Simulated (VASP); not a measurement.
# Shielding tensors and field gradients of ZnF2, part 2 of 5

What are the shielding tensors of ZnF2? The cell is of the rutile type, one of the forms listed for this formula, which need not be the common one. The start is a cell from a database of measured crystal structures.

VASP 6.6.1, plane waves and PAW; the level of theory is named at each step.

So far. Step 2 (Ground state): The cell has a gap of 3.47 eV on this mesh and a pressure of +6.6 GPa, which holds the misfit of the given cell and coordinates with this functional, and any error of cutoff, mesh and data sets.

**3. Shielding tensors**

This step: chemical shifts by linear response (GIPAW), PBE; plane waves and PAW (Zn, F) (VASP 6.6.1).

LCHIMAG computes the induced currents by linear response. It needs tightly converged orbitals and a cutoff well above the default; LEFG adds the field gradients at no cost.

The input, INCAR:

```
SYSTEM = ZnF2
PREC = Accurate
ENCUT = 560
EDIFF = 1E-09
NELM = 100
ISMEAR = 0
SIGMA = 0.01
LREAL = .FALSE.
ALGO = Normal
GGA = PE
NBANDS = 32
LWAVE = .FALSE.
LCHARG = .FALSE.
KPAR = 2
LCHIMAG = .TRUE.
LEFG = .TRUE.
DQ = 0.001
ICHIBARE = 1
LNMR_SYM_RED = .TRUE.
```

The input, POSCAR:

```
ZnF2
1.0
    4.7048000000      0.0000000000      0.0000000000
    0.0000000000      4.7048000000      0.0000000000
    0.0000000000      0.0000000000      3.1338000000
Zn F
2 4
Direct
    0.5000000000      0.5000000000      0.5000000000
    0.0000000000      0.0000000000      0.0000000000
    0.8024000000      0.1976000000      0.5000000000
    0.6976000000      0.6976000000      0.0000000000
    0.1976000000      0.8024000000      0.5000000000
    0.3024000000      0.3024000000      0.0000000000
```

The input, KPOINTS:

```
Automatic mesh
0
Gamma
6 6 8
0 0 0
```

PAW data sets: Zn and F (PBE family, release 64).

Command:

```
$ mpirun -np 2 vasp_std
```

Log:

```text
[... set-up lines as in an earlier step ...]
 entering main loop
       N       E                     dE             d eps       ncg     rms          rms(c)
DAV:   1     0.615679073673E+03    0.61568E+03   -0.28852E+04  3232   0.235E+03
DAV:   2     0.422150179781E+02   -0.57346E+03   -0.54788E+03  3560   0.552E+02
DAV:   3    -0.245126487978E+02   -0.66728E+02   -0.66328E+02  3744   0.194E+02
DAV:   4    -0.259097535516E+02   -0.13971E+01   -0.13959E+01  3632   0.303E+01
DAV:   5    -0.259218541272E+02   -0.12101E-01   -0.12100E-01  3752   0.274E+00    0.142E+01
DAV:   6    -0.230705641172E+02    0.28513E+01   -0.77299E+00  4984   0.457E+01    0.850E+00
DAV:   7    -0.231900679108E+02   -0.11950E+00   -0.22407E+00  3272   0.105E+01    0.529E+00
DAV:   8    -0.232190805182E+02   -0.29013E-01   -0.67877E-01  5136   0.186E+01    0.191E+00
DAV:   9    -0.231540205037E+02    0.65060E-01   -0.19077E-01  5264   0.142E+01    0.317E-01
DAV:  10    -0.231578333802E+02   -0.38129E-02   -0.67631E-02  4832   0.364E+00    0.250E-01
DAV:  11    -0.231575200518E+02    0.31333E-03   -0.71518E-03  4432   0.142E+00    0.108E-01
DAV:  12    -0.231576321162E+02   -0.11206E-03   -0.19294E-03  3336   0.320E-01    0.456E-02
DAV:  13    -0.231575849587E+02    0.47158E-04   -0.11564E-04  4248   0.275E-01    0.134E-02
DAV:  14    -0.231575837685E+02    0.11901E-05   -0.42805E-05  3912   0.225E-01    0.106E-02
DAV:  15    -0.231575833291E+02    0.43945E-06   -0.21766E-05  4632   0.104E-01    0.435E-03
DAV:  16    -0.231575834053E+02   -0.76197E-07   -0.15933E-06  3832   0.102E-02    0.238E-03
DAV:  17    -0.231575833761E+02    0.29151E-07   -0.48796E-07  3872   0.545E-03    0.253E-04
DAV:  18    -0.231575833885E+02   -0.12338E-07   -0.20046E-08  3496   0.149E-03    0.303E-04
DAV:  19    -0.231575833860E+02    0.24711E-08   -0.60649E-09  3840   0.278E-03    0.149E-04
DAV:  20    -0.231575833852E+02    0.82309E-09   -0.16265E-09  1968   0.302E-04
ion   1
     0.0000000     0.6001274     0.0000000    -0.4309070     0.0000000     0.0000000
     0.0000468     0.6001274     0.0000000    -0.4309069     0.0000000     0.0000000
     0.0000645     0.6001274     0.0000000    -0.4309069     0.0000000     0.0000000
     0.0000888     0.6001273     0.0000000    -0.4309069     0.0000000     0.0000000
     0.0001223     0.6001273     0.0000000    -0.4309069     0.0000000     0.0000000

     0.0000000   -16.3320161     0.0000000     9.0380643     0.0000000     0.0000000
     0.0000468   -16.3315056     0.0000000     9.0377382     0.0000000     0.0000000
     0.0000645   -16.3311969     0.0000000     9.0375417     0.0000000     0.0000000
     0.0000888   -16.3306832     0.0000000     9.0372149     0.0000000     0.0000000
     0.0001223   -16.3298321     0.0000000     9.0366741     0.0000000     0.0000000

ion   2
     0.0000000    -0.6001274     0.0000000    -0.4309070     0.0000000     0.0000000
     0.0000468    -0.6001274     0.0000000    -0.4309069     0.0000000     0.0000000
     0.0000645    -0.6001274     0.0000000    -0.4309069     0.0000000     0.0000000
     0.0000888    -0.6001273     0.0000000    -0.4309069     0.0000000     0.0000000
     0.0001223    -0.6001273     0.0000000    -0.4309069     0.0000000     0.0000000

     0.0000000    16.3320161     0.0000000     9.0380643     0.0000000     0.0000000
     0.0000468    16.3315056     0.0000000     9.0377382     0.0000000     0.0000000
     0.0000645    16.3311969     0.0000000     9.0375417     0.0000000     0.0000000
     0.0000888    16.3306832     0.0000000     9.0372149     0.0000000     0.0000000
     0.0001223    16.3298321     0.0000000     9.0366741     0.0000000     0.0000000

ion   3
     0.0000000    16.7433172     0.0000000    -5.0093488    -0.0000000     0.0000000
     0.0000310    16.7433171     0.0000000    -5.0093488    -0.0000000     0.0000000
     0.0000427    16.7433169     0.0000000    -5.0093487    -0.0000000     0.0000000
     0.0000588    16.7433167     0.0000000    -5.0093487    -0.0000000     0.0000000
     0.0000810    16.7433161     0.0000000    -5.0093485    -0.0000000     0.0000000

     0.0000000    68.6781154     0.0000000   -20.0069597    -0.0000000     0.0000000
     0.0000310    68.6780886     0.0000000   -20.0069519    -0.0000000     0.0000000
     0.0000427    68.6780709     0.0000000   -20.0069468    -0.0000000     0.0000000
     0.0000588    68.6780410     0.0000000   -20.0069382    -0.0000000     0.0000000
     0.0000810    68.6779907     0.0000000   -20.0069237    -0.0000000     0.0000000

ion   4
     0.0000000   -16.7433172     0.0000000    -5.0093488     0.0000000     0.0000000
     0.0000310   -16.7433171     0.0000000    -5.0093488     0.0000000     0.0000000
     0.0000427   -16.7433169     0.0000000    -5.0093487     0.0000000     0.0000000
     0.0000588   -16.7433167     0.0000000    -5.0093487     0.0000000     0.0000000
     0.0000810   -16.7433161     0.0000000    -5.0093485     0.0000000     0.0000000

     0.0000000   -68.6781154     0.0000000   -20.0069597     0.0000000     0.0000000
     0.0000310   -68.6780886     0.0000000   -20.0069519     0.0000000     0.0000000
     0.0000427   -68.6780709     0.0000000   -20.0069468     0.0000000     0.0000000
     0.0000588   -68.6780410     0.0000000   -20.0069382     0.0000000     0.0000000
     0.0000810   -68.6779907     0.0000000   -20.0069237     0.0000000     0.0000000

ion   5
     0.0000000    16.7433172     0.0000000    -5.0093488    -0.0000000     0.0000000
     0.0000310    16.7433171     0.0000000    -5.0093488    -0.0000000     0.0000000
     0.0000427    16.7433169     0.0000000    -5.0093487    -0.0000000     0.0000000
     0.0000588    16.7433167     0.0000000    -5.0093487    -0.0000000     0.0000000
     0.0000810    16.7433161     0.0000000    -5.0093485    -0.0000000     0.0000000

     0.0000000    68.6781154     0.0000000   -20.0069597    -0.0000000     0.0000000
     0.0000310    68.6780886     0.0000000   -20.0069519    -0.0000000     0.0000000
     0.0000427    68.6780709     0.0000000   -20.0069468    -0.0000000     0.0000000
     0.0000588    68.6780410     0.0000000   -20.0069382    -0.0000000     0.0000000
     0.0000810    68.6779907     0.0000000   -20.0069237    -0.0000000     0.0000000

ion   6
     0.0000000   -16.7433172     0.0000000    -5.0093488     0.0000000     0.0000000
     0.0000310   -16.7433171     0.0000000    -5.0093488     0.0000000     0.0000000
     0.0000427   -16.7433169     0.0000000    -5.0093487     0.0000000     0.0000000
     0.0000588   -16.7433167     0.0000000    -5.0093487     0.0000000     0.0000000
     0.0000810   -16.7433161     0.0000000    -5.0093485     0.0000000     0.0000000

[...]
RMM:   8    -0.141723198665E+03   -0.13239E-05   -0.22403E-06  4713   0.327E-03
RMM:   9    -0.141723198803E+03   -0.13785E-06   -0.31691E-07  3799   0.103E-03
RMM:  10    -0.141723198819E+03   -0.16051E-07   -0.26005E-08  2912   0.325E-04
RMM:  11    -0.141723198821E+03   -0.16852E-08   -0.38114E-09  2330   0.134E-04
RMM:  12    -0.141723198821E+03   -0.19614E-09   -0.31057E-10  2004   0.775E-05
BDIR= 3  IDIR= 1  IQ=  0
DAV:   1    -0.711621718300E+03   -0.71162E+03   -0.90830E-11  1840   0.257E-04
DAV:   2    -0.711621718300E+03    0.17508E-10   -0.69662E-11  1784   0.708E-05
       N       E                     dE             d eps       ncg     rms
RMM:   1    -0.137360630665E+03   -0.13736E+03   -0.14285E+02  4909   0.828E+01
RMM:   2    -0.141384328688E+03   -0.40237E+01   -0.15183E+01  5451   0.141E+01
RMM:   3    -0.141698578579E+03   -0.31425E+00   -0.58702E-01  5452   0.257E+00
RMM:   4    -0.141719822544E+03   -0.21244E-01   -0.36495E-02  5616   0.637E-01
RMM:   5    -0.141721216576E+03   -0.13940E-02   -0.29660E-03  5613   0.153E-01
RMM:   6    -0.141721352858E+03   -0.13628E-03   -0.24936E-04  5491   0.407E-02
RMM:   7    -0.141721364563E+03   -0.11706E-04   -0.24476E-05  5128   0.114E-02
RMM:   8    -0.141721365939E+03   -0.13751E-05   -0.23562E-06  4567   0.333E-03
RMM:   9    -0.141721366086E+03   -0.14693E-06   -0.34533E-07  3656   0.105E-03
RMM:  10    -0.141721366102E+03   -0.16608E-07   -0.26381E-08  2753   0.328E-04
RMM:  11    -0.141721366104E+03   -0.17082E-08   -0.38745E-09  2149   0.135E-04
RMM:  12    -0.141721366104E+03   -0.19926E-09   -0.31537E-10  1777   0.777E-05
BDIR= 3  IDIR= 1  IQ=  1
DAV:   1    -0.711622860768E+03   -0.71162E+03   -0.46565E-02  3776   0.130E+00
DAV:   2    -0.711623167419E+03   -0.30665E-03   -0.30665E-03  3424   0.398E-01
DAV:   3    -0.711623168583E+03   -0.11639E-05   -0.11639E-05  3912   0.271E-02
DAV:   4    -0.711623168593E+03   -0.10079E-07   -0.10112E-07  3544   0.217E-03
DAV:   5    -0.711623168593E+03   -0.19793E-09   -0.15229E-09  3008   0.218E-04
       N       E                     dE             d eps       ncg     rms
RMM:   1    -0.137356909245E+03   -0.13736E+03   -0.14279E+02  4906   0.828E+01
RMM:   2    -0.141384425954E+03   -0.40275E+01   -0.15172E+01  5451   0.142E+01
RMM:   3    -0.141696348844E+03   -0.31192E+00   -0.58359E-01  5466   0.257E+00
RMM:   4    -0.141717360430E+03   -0.21012E-01   -0.35913E-02  5660   0.637E-01
RMM:   5    -0.141718741456E+03   -0.13810E-02   -0.29598E-03  5693   0.153E-01
RMM:   6    -0.141718875687E+03   -0.13423E-03   -0.24332E-04  5621   0.403E-02
RMM:   7    -0.141718887143E+03   -0.11456E-04   -0.24252E-05  5315   0.113E-02
RMM:   8    -0.141718888476E+03   -0.13334E-05   -0.22721E-06  4716   0.327E-03
RMM:   9    -0.141718888618E+03   -0.14183E-06   -0.33276E-07  3796   0.103E-03
RMM:  10    -0.141718888634E+03   -0.16107E-07   -0.25586E-08  2903   0.322E-04
RMM:  11    -0.141718888636E+03   -0.16636E-08   -0.37760E-09  2319   0.133E-04
RMM:  12    -0.141718888636E+03   -0.19401E-09   -0.30696E-10  1997   0.774E-05
BDIR= 3  IDIR= 2  IQ= -1
DAV:   1    -0.711620484394E+03   -0.71162E+03   -0.45974E-02  3776   0.130E+00
DAV:   2    -0.711620792975E+03   -0.30858E-03   -0.30858E-03  3464   0.399E-01
DAV:   3    -0.711620794112E+03   -0.11365E-05   -0.11364E-05  3880   0.272E-02
DAV:   4    -0.711620794121E+03   -0.90719E-08   -0.90706E-08  3584   0.211E-03
DAV:   5    -0.711620794121E+03   -0.11630E-09   -0.11933E-09  2864   0.206E-04
       N       E                     dE             d eps       ncg     rms
RMM:   1    -0.137195855454E+03   -0.13720E+03   -0.14100E+02  4982   0.833E+01
RMM:   2    -0.140756582902E+03   -0.35607E+01   -0.12138E+01  5512   0.140E+01
RMM:   3    -0.141059566762E+03   -0.30298E+00   -0.66559E-01  5559   0.258E+00
RMM:   4    -0.141080951484E+03   -0.21385E-01   -0.35734E-02  5722   0.616E-01
RMM:   5    -0.141082202038E+03   -0.12506E-02   -0.29380E-03  5743   0.148E-01
RMM:   6    -0.141082316115E+03   -0.11408E-03   -0.18902E-04  5634   0.368E-02
RMM:   7    -0.141082324518E+03   -0.84039E-05   -0.18773E-05  5344   0.101E-02
RMM:   8    -0.141082325516E+03   -0.99781E-06   -0.16394E-06  4737   0.279E-03
RMM:   9    -0.141082325611E+03   -0.94365E-07   -0.22067E-07  3807   0.861E-04
RMM:  10    -0.141082325623E+03   -0.12148E-07   -0.19712E-08  2893   0.277E-04
RMM:  11    -0.141082325624E+03   -0.12455E-08   -0.29576E-09  2289   0.120E-04
RMM:  12    -0.141082325624E+03   -0.16036E-09   -0.27332E-10  2006   0.743E-05
BDIR= 3  IDIR= 2  IQ=  0
DAV:   1    -0.711621718300E+03   -0.71162E+03   -0.90992E-11  1840   0.257E-04
DAV:   2    -0.711621718300E+03   -0.72987E-10   -0.71668E-11  1784   0.708E-05
       N       E                     dE             d eps       ncg     rms
RMM:   1    -0.137192897733E+03   -0.13719E+03   -0.14096E+02  4981   0.833E+01
RMM:   2    -0.140756298932E+03   -0.35634E+01   -0.12150E+01  5511   0.140E+01
RMM:   3    -0.141059885820E+03   -0.30359E+00   -0.66551E-01  5547   0.258E+00
RMM:   4    -0.141081362055E+03   -0.21476E-01   -0.36032E-02  5685   0.617E-01
RMM:   5    -0.141082616253E+03   -0.12542E-02   -0.29605E-03  5691   0.148E-01
RMM:   6    -0.141082730597E+03   -0.11434E-03   -0.18711E-04  5529   0.366E-02
RMM:   7    -0.141082738938E+03   -0.83405E-05   -0.18364E-05  5189   0.100E-02
RMM:   8    -0.141082739975E+03   -0.10379E-05   -0.17281E-06  4623   0.284E-03
RMM:   9    -0.141082740077E+03   -0.10191E-06   -0.24537E-07  3694   0.881E-04
RMM:  10    -0.141082740090E+03   -0.12645E-07   -0.19873E-08  2780   0.280E-04
RMM:  11    -0.141082740091E+03   -0.12562E-08   -0.30098E-09  2171   0.121E-04
RMM:  12    -0.141082740091E+03   -0.16263E-09   -0.27411E-10  1867   0.745E-05
BDIR= 3  IDIR= 2  IQ=  1
DAV:   1    -0.711622357698E+03   -0.71162E+03   -0.45977E-02  3776   0.130E+00
DAV:   2    -0.711622666121E+03   -0.30842E-03   -0.30842E-03  3464   0.399E-01
DAV:   3    -0.711622667258E+03   -0.11374E-05   -0.11373E-05  3880   0.272E-02
DAV:   4    -0.711622667267E+03   -0.89976E-08   -0.90782E-08  3576   0.212E-03
DAV:   5    -0.711622667268E+03   -0.11926E-09   -0.11888E-09  2872   0.206E-04
       N       E                     dE             d eps       ncg     rms
RMM:   1    -0.137192561575E+03   -0.13719E+03   -0.14095E+02  4981   0.833E+01
RMM:   2    -0.140757179952E+03   -0.35646E+01   -0.12143E+01  5512   0.140E+01
RMM:   3    -0.141059978046E+03   -0.30280E+00   -0.66356E-01  5560   0.258E+00
RMM:   4    -0.141081116799E+03   -0.21139E-01   -0.35357E-02  5720   0.613E-01
RMM:   5    -0.141082349894E+03   -0.12331E-02   -0.28817E-03  5743   0.148E-01
RMM:   6    -0.141082464216E+03   -0.11432E-03   -0.18945E-04  5631   0.369E-02
RMM:   7    -0.141082472804E+03   -0.85883E-05   -0.19213E-05  5345   0.102E-02
RMM:   8    -0.141082473830E+03   -0.10260E-05   -0.16943E-06  4742   0.284E-03
RMM:   9    -0.141082473929E+03   -0.99291E-07   -0.23633E-07  3807   0.874E-04
RMM:  10    -0.141082473942E+03   -0.12408E-07   -0.19605E-08  2905   0.279E-04
RMM:  11    -0.141082473943E+03   -0.12431E-08   -0.29768E-09  2305   0.120E-04
RMM:  12    -0.141082473943E+03   -0.16047E-09   -0.27035E-10  2008   0.739E-05
       N       E                     dE             d eps       ncg     rms
RLQ:   1    -0.820582385513E+01   -0.82058E+01   -0.51912E+01  3805   0.785E+01
RLQ:   2    -0.894331308058E+01   -0.73749E+00   -0.15368E+00  5336   0.383E+00
RLQ:   3    -0.897300581371E+01   -0.29693E-01   -0.49025E-02  5247   0.678E-01
RLQ:   4    -0.897491018075E+01   -0.19044E-02   -0.38803E-03  5361   0.160E-01
RLQ:   5    -0.897506439581E+01   -0.15422E-03   -0.28843E-04  5178   0.417E-02
RLQ:   6    -0.897508029999E+01   -0.15904E-04   -0.30810E-05  4308   0.117E-02
RLQ:   7    -0.897508183249E+01   -0.15325E-05   -0.37737E-06  3730   0.345E-03
RLQ:   8    -0.897508197120E+01   -0.13871E-06   -0.23307E-07  3160   0.941E-04
RLQ:   9    -0.897508198374E+01   -0.12540E-07   -0.29568E-08  2199   0.307E-04
RLQ:  10    -0.897508198509E+01   -0.13485E-08   -0.21694E-09  1629   0.120E-04
RLQ:  11    -0.897508198521E+01   -0.12038E-09   -0.28526E-10  1344   0.735E-05
```

Elapsed: 19 min, on 2 MPI ranks of Intel Xeon Platinum 8259CL at 2.50GHz (Skylake/Cascade Lake), shared host; peak memory 1.3 GiB.

(Continued in part 3 of 5.)

[Lines on the potential files, build, host, timing and source positions are cut from VASP's logs without a mark.]

[Logs are printed without paths, hosts, clocks, repeated set-up lines and the standing remarks that a program may print on its own settings, such as how far it seeks lower states.]

[Hosts, paths, dates, database ids (printed as entryN), source tags and the programs' standing remarks are cut or masked in the printed files.]
